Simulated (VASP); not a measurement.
# Nb3Sn (Pm-3n) in VASP: single point with PBE

Aim: the single point of Nb3Sn with PBE.

All numbers are computed with VASP 6.6.1; they aren't measurements. Logs are shortened: lines on timing, memory, paths and dates and some standing lists are left out, and cuts for length are marked.

### Step 1. The cell of the first run

The structure is cubic, space group Pm-3n (No. 223). Conventional cell: a = 5.282 Å, b = 5.282 Å, c = 5.282 Å, α = 90.00°, β = 90.00°, γ = 90.00°. Nb (site symmetry -4m2) has 10 Nb at 2.64 to 3.23 Å and 4 Sn at 2.95 Å within 3.5 Å. Sn (site symmetry m-3) has 12 Nb at 2.95 Å within 3.9 Å.

### Step 2. Single point, PBE

Contents of INCAR:

```
SYSTEM = Nb3Sn
PREC = Accurate ; ENCUT = 520
EDIFF = 1E-7 ; ISMEAR = -1
SIGMA = 0.08 ; LREAL = .False.
LASPH = .True. ; NELM = 60
ALGO = Normal ; ISIF = 2
LWAVE = .False. ; LCHARG = .True.
GGA = PE ; LELF = .True.
LVHAR = .True. ; NBANDS = 63
```

Contents of KPOINTS:

```
regular mesh
0
Gamma
  6 6 6
  0 0 0
```

Contents of POSCAR:

```
Nb3Sn
1.0
    5.2821000000      0.0000000000      0.0000000000
    0.0000000000      5.2821000000      0.0000000000
    0.0000000000      0.0000000000      5.2821000000
Nb Sn
6 2
Direct
    0.2500000000      0.0000000000      0.5000000000
    0.5000000000      0.7500000000      0.0000000000
    0.7500000000      0.0000000000      0.5000000000
    0.5000000000      0.2500000000      0.0000000000
    0.0000000000      0.5000000000      0.7500000000
    0.0000000000      0.5000000000      0.2500000000
    0.0000000000      0.0000000000      0.0000000000
    0.5000000000      0.5000000000      0.5000000000
```

Potentials or basis: VASP PAW PBE potentials, release 64 (Nb_sv, Sn_d).

Run with:

```bash
$ cat potpaw_PBE.64/Nb_sv/POTCAR potpaw_PBE.64/Sn_d/POTCAR > POTCAR
$ mpirun -np 1 vasp_std > vasp.out
```

OUTCAR:

```text
SYSTEM = Nb3Sn
   PREC = Accurate
   ENCUT = 520
   EDIFF = 1E-7
   ISMEAR = -1
   LREAL = .False.
   LASPH = .True.
   NELM = 60
   ISIF = 2
   GGA = PE

 ion  position               nearest neighbor table
   1  0.250  0.000  0.500-   3 2.64   3 2.64   8 2.95   7 2.95   8 2.95   7 2.95
   2  0.500  0.750  0.000-   4 2.64   4 2.64   8 2.95   8 2.95   7 2.95   7 2.95
   3  0.750  0.000  0.500-   1 2.64   1 2.64   8 2.95   7 2.95   8 2.95   7 2.95
   4  0.500  0.250  0.000-   2 2.64   2 2.64   8 2.95   8 2.95   7 2.95   7 2.95
   5  0.000  0.500  0.750-   6 2.64   6 2.64   8 2.95   7 2.95   7 2.95   8 2.95
   6  0.000  0.500  0.250-   5 2.64   5 2.64   8 2.95   7 2.95   7 2.95   8 2.95
   7  0.000  0.000  0.000-   1 2.95   2 2.95   3 2.95   4 2.95   5 2.95   6 2.95   1 2.95   3 2.95
                             5 2.95   6 2.95   2 2.95   4 2.95
   8  0.500  0.500  0.500-   1 2.95   2 2.95   3 2.95   4 2.95   5 2.95   6 2.95   2 2.95   4 2.95
                             1 2.95   3 2.95   5 2.95   6 2.95

  LATTYP: Found a simple cubic cell.
 ALAT       =     5.2821000000

  Lattice vectors:

 A1 = (   5.2821000000,   0.0000000000,   0.0000000000)
 A2 = (   0.0000000000,   5.2821000000,   0.0000000000)
 A3 = (   0.0000000000,   0.0000000000,   5.2821000000)

Analysis of symmetry for initial positions (statically):
=====================================================================
 Subroutine PRICEL returns:
 Original cell was already a primitive cell.

 Routine SETGRP: Setting up the symmetry group for a
 simple cubic supercell.

 Subroutine GETGRP returns: Found 48 space group operations
 (whereof 24 operations were pure point group operations)
 out of a pool of 48 trial point group operations.

The static configuration has the point symmetry T_h .
 The point group associated with its full space group is O_h .

Analysis of symmetry for dynamics (positions and initial velocities):
=====================================================================
 Subroutine PRICEL returns:
 Original cell was already a primitive cell.

 Routine SETGRP: Setting up the symmetry group for a
 simple cubic supercell.

 Subroutine GETGRP returns: Found 48 space group operations
 (whereof 24 operations were pure point group operations)
 out of a pool of 48 trial point group operations.

The dynamic configuration has the point symmetry T_h .
 The point group associated with its full space group is O_h .

 Subroutine INISYM returns: Found 48 space group operations
 (whereof 24 operations are pure point group operations),
 and found     1 'primitive' translations

----------------------------------------------------------------------------------------

                                     Primitive cell

  volume of cell :     147.3737

  direct lattice vectors                    reciprocal lattice vectors
     5.282100000  0.000000000  0.000000000     0.189318642  0.000000000  0.000000000
     0.000000000  5.282100000  0.000000000     0.000000000  0.189318642  0.000000000
     0.000000000  0.000000000  5.282100000     0.000000000  0.000000000  0.189318642

  length of vectors
     5.282100000  5.282100000  5.282100000     0.189318642  0.189318642  0.189318642

  position of ions in fractional coordinates (direct lattice)
     0.250000000  0.000000000  0.500000000
     0.500000000  0.750000000  0.000000000
     0.750000000  0.000000000  0.500000000
     0.500000000  0.250000000  0.000000000
     0.000000000  0.500000000  0.750000000
     0.000000000  0.500000000  0.250000000
     0.000000000  0.000000000  0.000000000
     0.500000000  0.500000000  0.500000000

  ion indices of the primitive-cell ions
   primitive index   ion index
                 1           1
                 2           2
                 3           3
                 4           4
                 5           5
                 6           6
                 7           7
                 8           8

----------------------------------------------------------------------------------------

 KPOINTS: regular mesh

Automatic generation of k-mesh.
 Grid dimensions read from file:
 generate k-points for:    6    6    6

 Generating k-lattice:

  Cartesian coordinates                     Fractional coordinates (reciprocal lattice)
     0.031553107  0.000000000  0.000000000     0.166666667  0.000000000  0.000000000
     0.000000000  0.031553107  0.000000000     0.000000000  0.166666667  0.000000000
     0.000000000  0.000000000  0.031553107     0.000000000  0.000000000  0.166666667

  Length of vectors
     0.031553107  0.031553107  0.031553107

  Shift w.r.t. Gamma in fractional coordinates (k-lattice)
     0.000000000  0.000000000  0.000000000

 Subroutine IBZKPT returns following result:
 ===========================================

 Found     20 irreducible k-points:

 Following reciprocal coordinates:
            Coordinates               Weight
  0.000000  0.000000  0.000000      1.000000
  0.166667  0.000000  0.000000      6.000000
  0.333333  0.000000  0.000000      6.000000
  0.500000  0.000000  0.000000      3.000000
  0.166667  0.166667  0.000000     12.000000
  0.333333  0.166667  0.000000     24.000000
[... 12 lines left out ...]
  0.500000  0.500000  0.333333      6.000000
  0.500000  0.500000  0.500000      1.000000
   k-points           NKPTS =     20   k-points in BZ     NKDIM =     20   number of bands    NBANDS=     63
   number of dos      NEDOS =    301   number of ions     NIONS =      8
   total plane-waves  NPLWV =  64000
   dimension x,y,z NGX =    40 NGY =   40 NGZ =   40
   dimension x,y,z NGXF=    80 NGYF=   80 NGZF=   80
   ions per type =               6   2
   NGX,Y,Z   is equivalent  to a cutoff of  12.59, 12.59, 12.59 a.u.
   NGXF,Y,Z  is equivalent  to a cutoff of  25.18, 25.18, 25.18 a.u.
 SYSTEM =  Nb3Sn
   PREC   = accura    normal or accurate (medium, high low for compatibility)
   ISTART =      0    job   : 0-new  1-cont  2-samecut
   ICHARG =      2    charge: 1-file 2-atom 10-const
   ISPIN  =      1    spin polarized calculation?
   LNONCOLLINEAR =      F non collinear calculations
   LSORBIT =      F    spin-orbit coupling
   LASPH  =      T    aspherical Exc in radial PAW
   ENCUT  =  520.0 eV  38.22 Ry    6.18 a.u.   9.82  9.82  9.82*2*pi/ulx,y,z
   NELM   =     60;   NELMIN=  2; NELMDL= -5     # of ELM steps
   EDIFF  = 0.1E-06   stopping-criterion for ELM
   LREAL  =      F    real-space projection
   EDIFFG = 0.1E-05   stopping-criterion for IOM
   NSW    =      0    number of steps for IOM
   IBRION =     -1    ionic relax: 0-MD 1-quasi-New 2-CG
   NFREE  =      0    steps in history (QN), initial steepest desc. (CG)
   ISIF   =      2    stress and relaxation
   ISYM   =      2    0-nonsym 1-usesym 2-fastsym
   POTIM  = 0.5000    time-step for ionic-motion
   TEBEG  =    0.0;   TEEND  =   0.0 temperature during run
   PSTRESS=    0.0 pullay stress
   NELECT =     106.0000    total number of electrons
   NUPDOWN=      -1.0000    fix difference up-down
   EMIN   =  10.00;   EMAX   =-10.00  energy-range for DOS
   EFERMI =   0.00;   METHOD = LEGACY
   ISMEAR =    -1;   SIGMA  =   0.08  broadening in eV -4-tet -1-fermi 0-gaus
   EFERMI_NEDOS =   21; number of points for ismear=-14 and -15
   IALGO  =     38    algorithm
   IMIX   =      4    mixing-type and parameters
     AMIX     =   0.40;   BMIX     =  1.00
     AMIX_MAG =   1.60;   BMIX_MAG =  1.00
  volume/ion in A,a.u.               =      18.42       124.32
  Fermi-wavevector in a.u.,A,eV,Ry     =   1.466798  2.771845 29.272866  2.151495
  Thomas-Fermi vector in A             =   2.582492
   LORBIT       =      0    0 simple, 1 ext, 2 COOP (PROOUT), +10 PAW based schemes
   GGA     = PE    functional components
   LHFCALC =     F    Hartree Fock is set to
   AEXX    =    0.0000 exact exchange contribution
   IVDW    =     0    specifies the selected vdW correction
   LEPSILON=     F    determine dielectric tensor
   LRPA    =     F    only Hartree local field effects (RPA)
 non-spin polarized calculation
  energy-cutoff  :      520.00
  volume of cell :      147.37
 maximum number of plane-waves:      3988
 NGX is ok and might be reduce to    40
   NGX = 19   NGY = 19   NGZ = 19

 number of electron     106.0000022 magnetization

 Free energy of the ion-electron system (eV)
  ---------------------------------------------------
  ext. energy  EPLUGINS =         0.00000000
  ---------------------------------------------------
  free energy    TOTEN  =       -70.46560471 eV

  energy without entropy =      -70.23719377  energy(sigma->0) =      -70.35139924

 E-fermi :  11.4669     XC(G=0): -12.3665

 val. band max:       11.4619372045   @ k =   0.1667   0.1667   0.1667
 cond. band min:      11.4871831769   @ k =   0.5000   0.5000   0.5000
 fundamental gap:      0.0252459724
 Fermi energy:        11.4668682485

 k-point     1 :       0.0000    0.0000    0.0000
  band No.  band energies     occupation
      1     -43.1183      2.00000
      2     -43.0452      2.00000
      3     -43.0452      2.00000
      4     -42.8225      2.00000
      5     -42.8225      2.00000
      6     -42.8225      2.00000
[... 55 lines left out ...]
     62      15.1263      0.00000
     63      15.2755      0.00000

 k-point     2 :       0.1667    0.0000    0.0000
  band No.  band energies     occupation
      1     -43.1102      2.00000
      2     -43.0489      2.00000
      3     -43.0340      2.00000
      4     -42.8392      2.00000
      5     -42.8225      2.00000
      6     -42.8225      2.00000
[... 55 lines left out ...]
     62      15.0065      0.00000
     63      15.1145      0.00000

 k-point     3 :       0.3333    0.0000    0.0000
  band No.  band energies     occupation
      1     -43.0925      2.00000
      2     -43.0592      2.00000
      3     -42.9984      2.00000
      4     -42.8840      2.00000
      5     -42.8226      2.00000
      6     -42.8226      2.00000
[... 1111 lines left out ...]
     62      13.9394      0.00000
     63      14.2005      0.00000

 k-point    20 :       0.5000    0.5000    0.5000
  band No.  band energies     occupation
      1     -42.9479      2.00000
      2     -42.9479      2.00000
      3     -42.9479      2.00000
      4     -42.9479      2.00000
      5     -42.9479      2.00000
      6     -42.9479      2.00000
[... 55 lines left out ...]
     62      13.9564      0.00000
     63      13.9571      0.00000

------------------------ aborting loop because EDIFF is reached ----------------------------------------

  FORCE on cell =-STRESS in cart. coord.  units (eV):
  Direction    XX          YY          ZZ          XY          YZ          ZX
  --------------------------------------------------------------------------------------
  -------------------------------------------------------------------------------------
  Total        3.0357678      3.0357678      3.0357678     -0.0000000      0.0000000      0.0000000
  in kB       33.0034451     33.0034451     33.0034451     -0.0000000      0.0000000      0.0000000
  external PRESSURE =      33.0034451 kB  Pullay stress =       0.0000000 kB

 VOLUME and BASIS-vectors are now :
 -----------------------------------------------------------------------------
  energy-cutoff  :      520.00
  volume of cell :      147.37
      direct lattice vectors                 reciprocal lattice vectors
     5.282100000  0.000000000  0.000000000     0.189318642  0.000000000  0.000000000
     0.000000000  5.282100000  0.000000000     0.000000000  0.189318642  0.000000000
     0.000000000  0.000000000  5.282100000     0.000000000  0.000000000  0.189318642

 POSITION                                       TOTAL-FORCE (eV/Angst)
 -----------------------------------------------------------------------------------
      1.32052      0.00000      2.64105         0.000000      0.000000      0.000000
      2.64105      3.96157      0.00000         0.000000      0.000000      0.000000
      3.96157      0.00000      2.64105        -0.000000     -0.000000     -0.000000
      2.64105      1.32052      0.00000         0.000000     -0.000000     -0.000000
      0.00000      2.64105      3.96157        -0.000000      0.000000      0.000000
      0.00000      2.64105      1.32052        -0.000000     -0.000000     -0.000000
      0.00000      0.00000      0.00000         0.000000      0.000000     -0.000000
      2.64105      2.64105      2.64105         0.000000      0.000000     -0.000000
 -----------------------------------------------------------------------------------
    total drift:                                0.000000     -0.000000      0.000000

  FREE ENERGIE OF THE ION-ELECTRON SYSTEM (eV)
  ---------------------------------------------------
  free  energy   TOTEN  =       -70.4656047053 eV

  energy  without entropy=      -70.2371937664  energy(sigma->0) =      -70.35139924
```

It took 96 s on 1 thread of Intel Xeon 6975P-C (Granite Rapids), shared host; peak memory 0.32 GiB.

What came out:

- Free energy: -70.4656 eV
- Pressure: 3.3 GPa
- Band gap on the k mesh: zero (band 53 reaches 11.65 eV, above the bottom of band 54 at 11.08 eV)

Caveat: spin-orbit coupling is left out, which moves the levels of the heavy elements.
